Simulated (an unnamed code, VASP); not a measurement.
## CdO (Monteponite): VASP beside the unnamed code

One calculation is typed for both programs; each brings its own data sets and cutoff. How far apart do they land? The cell is taken from a series of VASP runs on this material, whose earlier steps may have relaxed, scaled or displaced it; both programs get it as it stands.

Program: the unnamed code. Level of theory: plane waves, with VASP 6.6.1 beside it; relaxation of cell and atoms at PBEsol with D3(BJ). Results are calculated unless marked as measured.

### 1. Starting point

The structure is cubic, space group Fm-3m (No. 225). The conventional cell has a = 4.695 Å, b = 4.695 Å, c = 4.695 Å, α = 90.00°, β = 90.00°, γ = 90.00°. Nearest to Cd lie 6 O at 2.35 Å. O has 6 Cd at 2.35 Å nearest. Farther neighbours and most contacts between anions are not listed.

Structure file:

```cif
data_structure
_symmetry_space_group_name_H-M 'Fm-3m'
_symmetry_Int_Tables_number 225
_cell_length_a 4.6953
_cell_length_b 4.6953
_cell_length_c 4.6953
_cell_angle_alpha 90.000
_cell_angle_beta 90.000
_cell_angle_gamma 90.000
_cell_volume 103.51
loop_
_atom_site_label
_atom_site_type_symbol
_atom_site_symmetry_multiplicity
_atom_site_Wyckoff_symbol
_atom_site_fract_x
_atom_site_fract_y
_atom_site_fract_z
_atom_site_occupancy
Cd1 Cd 4 a 0.00000 0.00000 0.00000 1
O1 O 4 b 0.50000 0.00000 0.00000 1
```

### 2. The unnamed code: relaxation of cell and atoms, PBEsol with D3(BJ)

The unnamed code runs on its default PAW (the set named soft_2) files.

The relaxed volume is the usual yardstick between codes: its relative difference is about their pressure difference at one cell divided by the bulk modulus.

input.yaml

```yaml
crystal:
  lattice:
    - [0.0, 2.34765, 2.34765]
    - [2.34765, 0.0, 2.34765]
    - [2.34765, 2.34765, 0.0]
  atoms:
    - { symbol: Cd, position: [0.0, 0.0, 0.0] }
    - { symbol: O, position: [0.5, 0.5, 0.5] }
hamiltonian:
  xc: pbesol
  pseudopotentials: { kind: paw }
  dispersion: d3bj
kpoints:
  mp_grid: { grid: [12, 12, 12] }
scf:
  occupations: { method: gaussian, width: 0.05 }
relax:
  f_tol: 0.01
  max_steps: 60
  cell: { stress_tol: 0.05 }
output:
  forces: true
  stress: true
```

Started as:

```bash
$ dft run input.yaml --threads 4 --pin off --max-ram 9216MiB --backend cpu --events-out ev --progress --plain --runs-dir out
```

Numbers of over 12 decimals in the logs are rounded to 6 here.

What it wrote:

```text
Engine: dft, aarch64-unknown-linux-gnu
Pseudopotentials: kind: paw
Pseudopotential: Cd, paw, valence charge 20, recommended cutoff 420 eV (normal), Cd.paw
Pseudopotential: O, paw, valence charge 6, recommended cutoff 420 eV (normal), O.paw
Functional definition: PBEsol
  exchange = pbesol_x
  correlation = pbesol_c
Crystal: 2 atoms, lattice volume = 25.878 Å³
Basis set: ecut = 420 eV, 531 PW (Γ), exchange–correlation on 48×48×48 points (8 copies of the dense FFT grid, shifted against one another)
Bands: 17, of which v1, the nominal top of the filled ones, is band 13 counted from 1 (12 counted from 0)
Symmetry: 48 space group operations
Space group: Fm-3m (ITA 225), of the structure as read, at distance tolerance 3.0e-5 Å
k-points: 72 of 1728
Non-local potential: Cd, projectors of the file, l = 0: 3, l = 1: 2, l = 2: 2, l = 3: 1
Non-local potential: O, projectors of the file, l = 0: 2, l = 1: 2, l = 2: 1
PAW form: soft (Blöchl's): semilocal exchange-correlation on the pseudo side does not see the compensation charge
PAW frozen core: Cd, regenerated for the run's functional, and the local potential with it (the file was generated under x = pbe(κ = 0.804, μ = 0.219515), c = pbe(β = 0.066725))
PAW frozen core: O, regenerated for the run's functional, and the local potential with it (the file was generated under x = pbe(κ = 0.804, μ = 0.219515), c = pbe(β = 0.066725))
PAW one-centre angular grid: Cd, 590 points (default); XC on 64 Gauss nodes
PAW one-centre angular grid: O, 110 points (default); XC on 64 Gauss nodes
Initial density: superposition of atomic densities (neutral atoms: chi_scale 0, normalization atom), corrected by the library's trained network
Initial wavefunctions: pseudopotential atomic-orbital guess
Functional: x = pbesol(κ = 0.804, μ = 0.123457), c = pbesol(β = 0.046)
SCF iter   1: F=—  HF=-8745.006558 eV  |F-HF|=—  |Δ(HF+E_count)|=         —  Δρ=1.61e-2  dr2=5.72e-2  ethr=1.77e-3  ⟨swp⟩=5.1  Hψ=5465  notcnv=0
preconditioner: auto → none  [insulator: Δε(μ)=0.203 eV  Ē_g=15.257 eV  σ=0.050 eV  W_gap=0.92  n_scr=14 (ndim 8)  ℏωp=31.0 eV  f_vac=0.000  D(μ)=0.07/eV (n_scr^D=0)  ε∞_Penn≈5.1]
SCF iter   2: F=—  HF=-8744.993792 eV  |F-HF|=—  |Δ(HF+E_count)|=   1.28e-2  Δρ=5.50e-3  dr2=8.37e-3  ethr=2.20e-4  ⟨swp⟩=2.0  Hψ=2082  notcnv=0
SCF iter   3: F=—  HF=-8744.991937 eV  |F-HF|=—  |Δ(HF+E_count)|=   1.85e-3  Δρ=1.50e-3  dr2=3.63e-4  ethr=3.22e-5  ⟨swp⟩=2.1  Hψ=1668  notcnv=0
SCF iter   4: F=—  HF=-8744.991821 eV  |F-HF|=—  |Δ(HF+E_count)|=   1.16e-4  Δρ=4.05e-4  dr2=2.12e-5  ethr=1.39e-6  ⟨swp⟩=2.7  Hψ=2325  notcnv=0
SCF iter   5: F=—  HF=-8744.991817 eV  |F-HF|=—  |Δ(HF+E_count)|=   4.37e-6  Δρ=2.43e-5  dr2=6.30e-8  ethr=8.14e-8  ⟨swp⟩=2.1  Hψ=1866  notcnv=0
SCF iter   6: F=-8744.991817 eV  HF=-8744.991817 eV  |F-HF|=7.24e-10  |Δ(HF+E_count)|=   3.42e-8  Δρ=4.65e-6  dr2=3.27e-9  ethr=2.42e-10  ⟨swp⟩=2.0  Hψ=4319  notcnv=0
SCF 1 converged in 6 iterations: F = -8744.991817 eV  dr2 = 3.27e-9
  greatest PAW one-centre occupation: 1.000 electrons in one spin orbital (limit 2), on the Cd atom at site 0 (counted from 0), in its partial waves of l = 0
relax step   1: F+E_penalty+E_count = -8744.99181660 eV  Δ(F+E_penalty+E_count) = +0.000e0 eV  max|allowed force component| = 1.390e-29 eV/Å  Δτ_max = 0.0000 Å  P = -3.757 GPa  Ω = 25.878 Å³  (6 SCF iters, dr2 threshold 1.00e-7 eV, accepted)
[...]
relax step   2: F+E_penalty+E_count = -8745.00171690 eV  Δ(F+E_penalty+E_count) = -9.900e-3 eV  max|allowed force component| = 8.447e-30 eV/Å  Δτ_max = 0.0000 Å  P = +0.960 GPa  Ω = 25.086 Å³  energy of the carried Pulay correction = +2.654e-3 eV  (6 SCF iters, dr2 threshold 2.00e-7 eV, accepted)
[...]
relax step   3: F+E_penalty+E_count = -8745.00163080 eV  Δ(F+E_penalty+E_count) = +8.609e-5 eV  max|allowed force component| = 5.292e-30 eV/Å  Δτ_max = 0.0000 Å  P = -0.042 GPa  Ω = 25.243 Å³  energy of the carried Pulay correction = +2.121e-3 eV  (6 SCF iters, dr2 threshold 2.00e-7 eV, accepted)
[...]
relax step   4: F+E_penalty+E_count = -8744.99972650 eV  Δ(F+E_penalty+E_count) = +1.904e-3 eV  max|allowed force component| = 5.769e-30 eV/Å  Δτ_max = 0.0000 Å  P = -0.155 GPa  Ω = 25.243 Å³  stress off target by 1.55e-1 GPa  SCF on the basis re-selected at this cell (its energy is not comparable with the rows above)  (6 SCF iters)
[...]
relax step   5: F+E_penalty+E_count = -8744.99982143 eV  Δ(F+E_penalty+E_count) = -9.493e-5 eV  max|allowed force component| = 7.856e-30 eV/Å  Δτ_max = 0.0000 Å  P = -0.003 GPa  Ω = 25.219 Å³  energy of the carried Pulay correction = +8.291e-5 eV  (6 SCF iters, dr2 threshold 5.99e-8 eV, accepted)
[...]
relax step   6: F+E_penalty+E_count = -8744.99976593 eV  Δ(F+E_penalty+E_count) = +5.550e-5 eV  max|allowed force component| = 3.583e-30 eV/Å  Δτ_max = 0.0000 Å  P = -0.006 GPa  Ω = 25.219 Å³  stress off target by 5.59e-3 GPa  SCF on the basis re-selected at this cell (its energy is not comparable with the rows above)  (7 SCF iters)
basis re-selected at this cell: Δ(F+E_penalty+E_count) = +5.550e-5 eV, ΔP = -0.003 GPa vs the last step (what re-selecting the basis moved, of the pressure what is left beyond the Pulay correction that the steps carried, after the strain that the cell walked since its last selection, with what the two solves' SCF thresholds leave and, on support functions, any second-order correction that the steps lacked; it is no m [...]
SCF converged after 7 iterations
Free energy (F): -8744.999766 eV
Harris-Foulkes:  -8744.999766 eV  (|F-HF|=1.82e-12)
Internal energy: -8744.999682 eV  (E = F + TS)
E sigma→0 (E₀):  -8744.999724 eV
Entropy (-TS):   -0.000084 eV (-0.042 meV/atom)
Fermi energy:    13.168395 eV
--- Per-component energies (eV) ---
  E_band       = -341.313036
  E_kinetic    = 679.745098
  E_local      = -2983.369506  (includes V_loc(G=0)·N_el)
  E_nonlocal   = 87.333656
  E_hartree    = 1383.754762
  E_xc         = -248.130728
  E_vxc        = -314.343705  (∫ρ·V_xc dr)
  E_paw        = -4167.920408  (= ΣΔE_a)
  E_vpaw       = -578.190510  (= ΣTr[D̂ρ^β])
  E_aug_tail   = 0.002407  (compensation charges beyond the density's cutoff)
  E_ewald      = -3496.270856
  E_disp       = -0.521354  (pairwise vdW)
  E_core_change = 0.377248  (= ΣΔE_core)
  E_smearing   = -0.000084  (= −TS)
  E_closure    = 0.000000  (closes the sum)
  Σ components = -8744.999766   (vs F -8744.999766, Δ=0.00e0)
--- Forces (eV/Å), atoms counted from 1 ---
  atom   1  Cd    -0.00000000     0.00000000    -0.00000000
  atom   2  O      0.00000000    -0.00000000    -0.00000000
  max |Σ_I F_I| component: 5.46e-30 eV/Å
--- Stress (GPa, compression-positive) ---
       -0.005588      -0.000000      -0.000000
       -0.000000      -0.005588      -0.000000
       -0.000000      -0.000000      -0.005588
  P = ⅓ Tr σ = -0.0056 GPa (-0.056 kbar)
--- Relaxed structure (4 steps of the walk, 4 accepted, 2 SCFs on fresh bases) ---
  F+E_penalty+E_count = -8744.99976593 eV   max|allowed force component| = 3.583e-30 eV/Å   (the final SCF, on the basis selected at the relaxed cell)
  cell:  # Å, volume = 25.2188 Å³
    - [0, 2.327545, 2.327545]
    - [2.327545, 0, 2.327545]
    - [2.327545, 2.327545, 0]
  atoms:
    - { symbol: Cd, position: [0, 0, 0] }
    - { symbol: O, position: [0.5, 0.5, 0.5] }
```

Run time: 5.5 s. Hardware: 4 threads of Arm Neoverse N1, shared host; peak memory 0.32 GiB; 18 s of CPU time.

### 3. VASP: relaxation of cell and atoms, PBEsol with D3(BJ)

The same cell, functional, mesh and smearing now go to VASP, with its own data sets and cutoff.

Lines of VASP's logs that name or quote its potential files are left out.

INCAR

```
SYSTEM = CdO
PREC = Accurate
ENCUT = 520
EDIFF = 1E-07
NELM = 100
ISMEAR = 0
SIGMA = 0.05
LREAL = .FALSE.
ALGO = Normal
GGA = PS
IVDW = 12
NBANDS = 15
LORBIT = 11
LWAVE = .FALSE.
LCHARG = .FALSE.
KPAR = 4
IBRION = 2
NSW = 50
ISIF = 3
EDIFFG = -0.002
```

POSCAR

```
CdO
1.0
    0.0000000000      2.3476500000      2.3476500000
    2.3476500000      0.0000000000      2.3476500000
    2.3476500000      2.3476500000      0.0000000000
Cd O
1 1
Direct
    0.0000000000      0.0000000000      0.0000000000
    0.5000000000      0.5000000000      0.5000000000
```

KPOINTS

```
Automatic mesh
0
Gamma
12 12 12
0 0 0
```

PAW data sets: Cd and O (PBE family, release 64).

Started as:

```bash
$ mpirun -np 4 vasp_std
```

What it wrote:

```text
[banner, memory and clock lines left out]
running    4 mpi-ranks, on    1 nodes
 distrk:  each k-point on    1 cores,    4 groups
 distr:  one band on    1 cores,    1 groups

 POSCAR found type information on POSCAR CdO
 POSCAR found :  2 types and       2 ions
|                                                                             |
|               ----> ADVICE to this user running VASP <----                  |
|                                                                             |
|     You enforced a specific xc type in the INCAR file but a different       |
|     [... a line on the potential file left out ...]
|     I HOPE YOU KNOW WHAT YOU ARE DOING!                                     |
|                                                                             |

 LDA part: xc-table for (Slater+PW92), standard interpolation
 POSCAR, INCAR and KPOINTS ok, starting setup
 FFT: planning ... GRIDC
 FFT: planning ... GRID_SOFT
 FFT: planning ... GRID
 WAVECAR not read
 entering main loop
       N       E                     dE             d eps       ncg     rms          rms(c)
DAV:   1     0.115699824028E+03    0.11570E+03   -0.10641E+04  2248   0.124E+03
DAV:   2    -0.660605108368E+01   -0.12231E+03   -0.11257E+03  2461   0.300E+02
DAV:   3    -0.100643257722E+02   -0.34583E+01   -0.34514E+01  2552   0.564E+01
DAV:   4    -0.100722669412E+02   -0.79412E-02   -0.79410E-02  2601   0.267E+00
DAV:   5    -0.100722880690E+02   -0.21128E-04   -0.21128E-04  2685   0.125E-01    0.100E+01
DAV:   6    -0.857200549455E+01    0.15003E+01   -0.43891E+00  2946   0.381E+01    0.907E+00
DAV:   7    -0.852787115819E+01    0.44134E-01   -0.59514E-01  2265   0.777E+00    0.477E+00
DAV:   8    -0.850706141515E+01    0.20810E-01   -0.10818E-01  2237   0.296E+00    0.648E-01
DAV:   9    -0.850315732144E+01    0.39041E-02   -0.79742E-03  2517   0.940E-01    0.129E-01
DAV:  10    -0.850313235040E+01    0.24971E-04   -0.10431E-03  2314   0.327E-01    0.493E-02
DAV:  11    -0.850315470852E+01   -0.22358E-04   -0.49527E-05  2608   0.732E-02    0.138E-02
DAV:  12    -0.850315180385E+01    0.29047E-05   -0.81247E-06  2465   0.368E-02    0.387E-03
DAV:  13    -0.850315171900E+01    0.84855E-07   -0.41439E-07  2538   0.715E-03
   1 F= -.90104875E+01 E0= -.90104447E+01  d E =-.901049E+01
 curvature:   0.00 expect dE= 0.000E+00 dE for cont linesearch  0.000E+00
 trial: gam= 0.00000 g(F)=  0.141E-61 g(S)=  0.910E-02 ort = 0.000E+00 (trialstep = 0.100E+01)
 search vector abs. value=  0.910E-02
 bond charge predicted
       N       E                     dE             d eps       ncg     rms          rms(c)
DAV:   1    -0.860509539151E+01   -0.10194E+00   -0.21189E+00  2265   0.199E+01    0.234E+00
DAV:   2    -0.850097243980E+01    0.10412E+00   -0.23236E-01  2279   0.656E+00    0.740E-01
DAV:   3    -0.849164419379E+01    0.93282E-02   -0.19025E-02  2482   0.272E+00    0.759E-01
DAV:   4    -0.849066256672E+01    0.98163E-03   -0.19948E-03  2349   0.448E-01    0.444E-01
DAV:   5    -0.849031347999E+01    0.34909E-03   -0.25309E-04  2293   0.178E-01    0.280E-02
DAV:   6    -0.849031827538E+01   -0.47954E-05   -0.26998E-05  2461   0.567E-02    0.172E-02
DAV:   7    -0.849031804100E+01    0.23438E-06   -0.17401E-06  2328   0.148E-02    0.446E-03
DAV:   8    -0.849031827837E+01   -0.23737E-06   -0.11570E-07  1822   0.348E-03    0.993E-04
DAV:   9    -0.849031828477E+01   -0.63992E-08   -0.55962E-09  1213   0.904E-04
   2 F= -.90115160E+01 E0= -.90114735E+01  d E =-.102846E-02
 trial-energy change:   -0.001028  1 .order   -0.000958   -0.009103    0.007187
 step:   0.5652(harm=  0.5588)  dis= 0.00000  next Energy=    -9.013073 (dE=-0.259E-02)
 bond charge predicted
       N       E                     dE             d eps       ncg     rms          rms(c)
DAV:   1    -0.851947971689E+01   -0.29161E-01   -0.40333E-01  2265   0.881E+00    0.104E+00
DAV:   2    -0.850011810274E+01    0.19362E-01   -0.43996E-02  2251   0.278E+00    0.350E-01
DAV:   3    -0.849826323978E+01    0.18549E-02   -0.36782E-03  2468   0.117E+00    0.367E-01
DAV:   4    -0.849804523218E+01    0.21801E-03   -0.38713E-04  2335   0.197E-01    0.215E-01
DAV:   5    -0.849796215928E+01    0.83073E-04   -0.45646E-05  2279   0.801E-02    0.182E-02
DAV:   6    -0.849796167783E+01    0.48145E-06   -0.63082E-06  2517   0.275E-02    0.941E-03
DAV:   7    -0.849796173041E+01   -0.52577E-07   -0.43077E-07  2195   0.718E-03
   3 F= -.90130731E+01 E0= -.90130305E+01  d E =-.258556E-02
 curvature:  -0.28 expect dE=-0.156E-07 dE for cont linesearch -0.156E-07
 trial: gam=-0.00247 g(F)=  0.408E-59 g(S)=  0.559E-07 ort = 0.226E-04 (trialstep = 0.913E+00)
 search vector abs. value=  0.100E-09
 reached required accuracy - stopping structural energy minimisation
```

From OUTCAR (step 3):

```text
ion  position               nearest neighbor table
   1  0.000  0.000  0.000-   2 2.35   2 2.35   2 2.35   2 2.35   2 2.35   2 2.35
   2  0.500  0.500  0.500-   1 2.35   1 2.35   1 2.35   1 2.35   1 2.35   1 2.35

  LATTYP: Found a face centered cubic cell.
 ALAT       =     4.6953000000

 Subroutine GETGRP returns: Found 48 space group operations
 (whereof 48 operations were pure point group operations)

The static configuration has the point symmetry O_h .

 Found     72 irreducible k-points:

   k-points           NKPTS =     72   k-points in BZ     NKDIM =     72   number of bands    NBANDS=     15

   dimension x,y,z NGX =    28 NGY =   28 NGZ =   28
   dimension x,y,z NGXF=    56 NGYF=   56 NGZF=   56

   ENCUT  =  520.0 eV  38.22 Ry    6.18 a.u.   6.17  6.17  6.17*2*pi/ulx,y,z

   NELECT =      18.0000    total number of electrons

 k-points in reciprocal lattice and weights: Automatic mesh
   0.00000000  0.00000000  0.00000000       0.001
   0.08333333  0.00000000  0.00000000       0.005
   0.16666667  0.00000000  0.00000000       0.005
   0.25000000  0.00000000  0.00000000       0.005
   0.33333333  0.00000000  0.00000000       0.005
   0.41666667  0.00000000  0.00000000       0.005
   0.50000000  0.00000000  0.00000000       0.002
   0.08333333  0.08333333  0.00000000       0.003
   0.16666667  0.08333333  0.00000000       0.014
[...]
-0.33333333  0.50000000  0.16666667       0.007
  -0.25000000  0.50000000  0.25000000       0.003

 Edisp (eV)   -0.52120

 average (electrostatic) potential at core
       1 -37.4272       2 -71.9073

 E-fermi :   2.0997

 k-point     1 :       0.0000    0.0000    0.0000
  band No.  band energies     occupation
    ...
      6      -4.3305      2.00000
      7       0.6207      2.00000
      8       0.6207      2.00000
      9       0.6207      2.00000
     10       1.5483      2.00000
     11      16.8368      0.00000
     12      19.0481      0.00000
     13      19.0481      0.00000
     14      19.0481      0.00000
     15      20.3510      0.00000

 k-point     2 :       0.0833    0.0000    0.0000
  band No.  band energies     occupation
    ...
      5      -4.3860      2.00000
      6      -4.3860      2.00000
      7      -0.0965      2.00000
      8       0.7262      2.00000
      9       0.7262      2.00000
     10       2.3657      0.00000
     11      15.9506      0.00000
     12      18.4658      0.00000
     13      18.4658      0.00000
     14      18.5214      0.00000
    ...

 k-point     3 :       0.1667    0.0000    0.0000
  band No.  band energies     occupation
    ...
      5      -4.4247      2.00000
      6      -4.4247      2.00000
      7      -0.9398      2.00000
      8       1.0034      2.00000
      9       1.0034      2.00000
     10       3.5227      0.00000
     11      14.0849      0.00000
     12      17.2365      0.00000
     13      17.2365      0.00000
     14      18.4767      0.00000
    ...

 Edisp (eV)   -0.51511

  Total      -0.00088    -0.00088    -0.00088    -0.00000     0.00000    -0.00000
  in kB      -0.05520    -0.05520    -0.05520    -0.00000     0.00000    -0.00000
  external pressure =       -0.06 kB  Pullay stress =        0.00 kB

  energy-cutoff  :      520.00
  volume of cell :       25.50
      direct lattice vectors                 reciprocal lattice vectors
     0.000000000  2.336298307  2.336298307    -0.214013766  0.214013766  0.214013766
     2.336298307  0.000000000  2.336298307     0.214013766 -0.214013766  0.214013766
     2.336298307  2.336298307  0.000000000     0.214013766  0.214013766 -0.214013766

 POSITION                                       TOTAL-FORCE (eV/Angst)
 -----------------------------------------------------------------------------------
      0.00000      0.00000      0.00000         0.000000      0.000000      0.000000
      2.33630      2.33630      2.33630        -0.000000     -0.000000     -0.000000
 -----------------------------------------------------------------------------------
    total drift:                                0.000000      0.000000      0.000000

  FREE ENERGIE OF THE ION-ELECTRON SYSTEM (eV)
  ---------------------------------------------------
  free  energy   TOTEN  =        -9.0130731055 eV

  energy  without entropy=       -9.0129878216  energy(sigma->0) =       -9.01303046

 reached required accuracy - stopping structural energy minimisation

 total charge
# of ion       s       p       d       tot
------------------------------------------
    1        0.342   0.270   9.651  10.264
    2        1.569   3.345   0.000   4.914
--------------------------------------------------
tot          1.911   3.616   9.651  15.178

[... 3 further parts left out ...]
```

### 4. Comparison

Known differences besides the potentials themselves: both relaxations stop at a tolerance, which leaves soft axes loose, and VASP keeps its plane-wave basis; the data sets hold 26 valence electrons in the unnamed code (default PAW (the set named soft_2) files) and 18 in VASP; the cutoff is 420 eV in the unnamed code and 520 eV in VASP; the unnamed code makes its cores anew for this functional, VASP keeps those of its PBE data sets; VASP leaves aspherical gradient terms in its spheres out (LASPH is not set), the unnamed code keeps them; the unnamed code adds a Pulay correction to the stress that steers its cell, VASP none. Total energies have different zeros and are not compared.

Both answers:

```tsv
quantity	unnamed code	VASP	difference
volume (Å³)	25.22	25.50	-1.12 %
edge a after relaxation, in the typed setting (Å)	3.292	3.304	-0.38 %
```

The walks stopped with -0.01 GPa left in the unnamed code and -0.01 GPa in VASP; each walk ends within a tolerance, so the volume difference is uncertain by about these residues over the bulk modulus, most in soft cells.

### 5. Outcome

```json
{"difference in volume (relaxation of cell and atoms, PBEsol with D3(BJ))": "-1.1 %"}
```

The difference in volume is -1.1 % (relaxation of cell and atoms, PBEsol with D3(BJ)), within the 1.2 % picked in this series as the mark of a large difference, as far as the stopping tolerances let one tell. How closely two codes agree says nothing of how well the functional describes the real material.

[Lines on the potential files, build, host, timing and source positions are cut from VASP's logs without a mark.]

[Logs are printed without paths, hosts, clocks, repeated set-up lines and the standing remarks that a program may print on its own settings, such as how far it seeks lower states.]

[Hosts, paths, dates, database ids (printed as entryN), source tags and the programs' standing remarks are cut or masked in the printed files.]
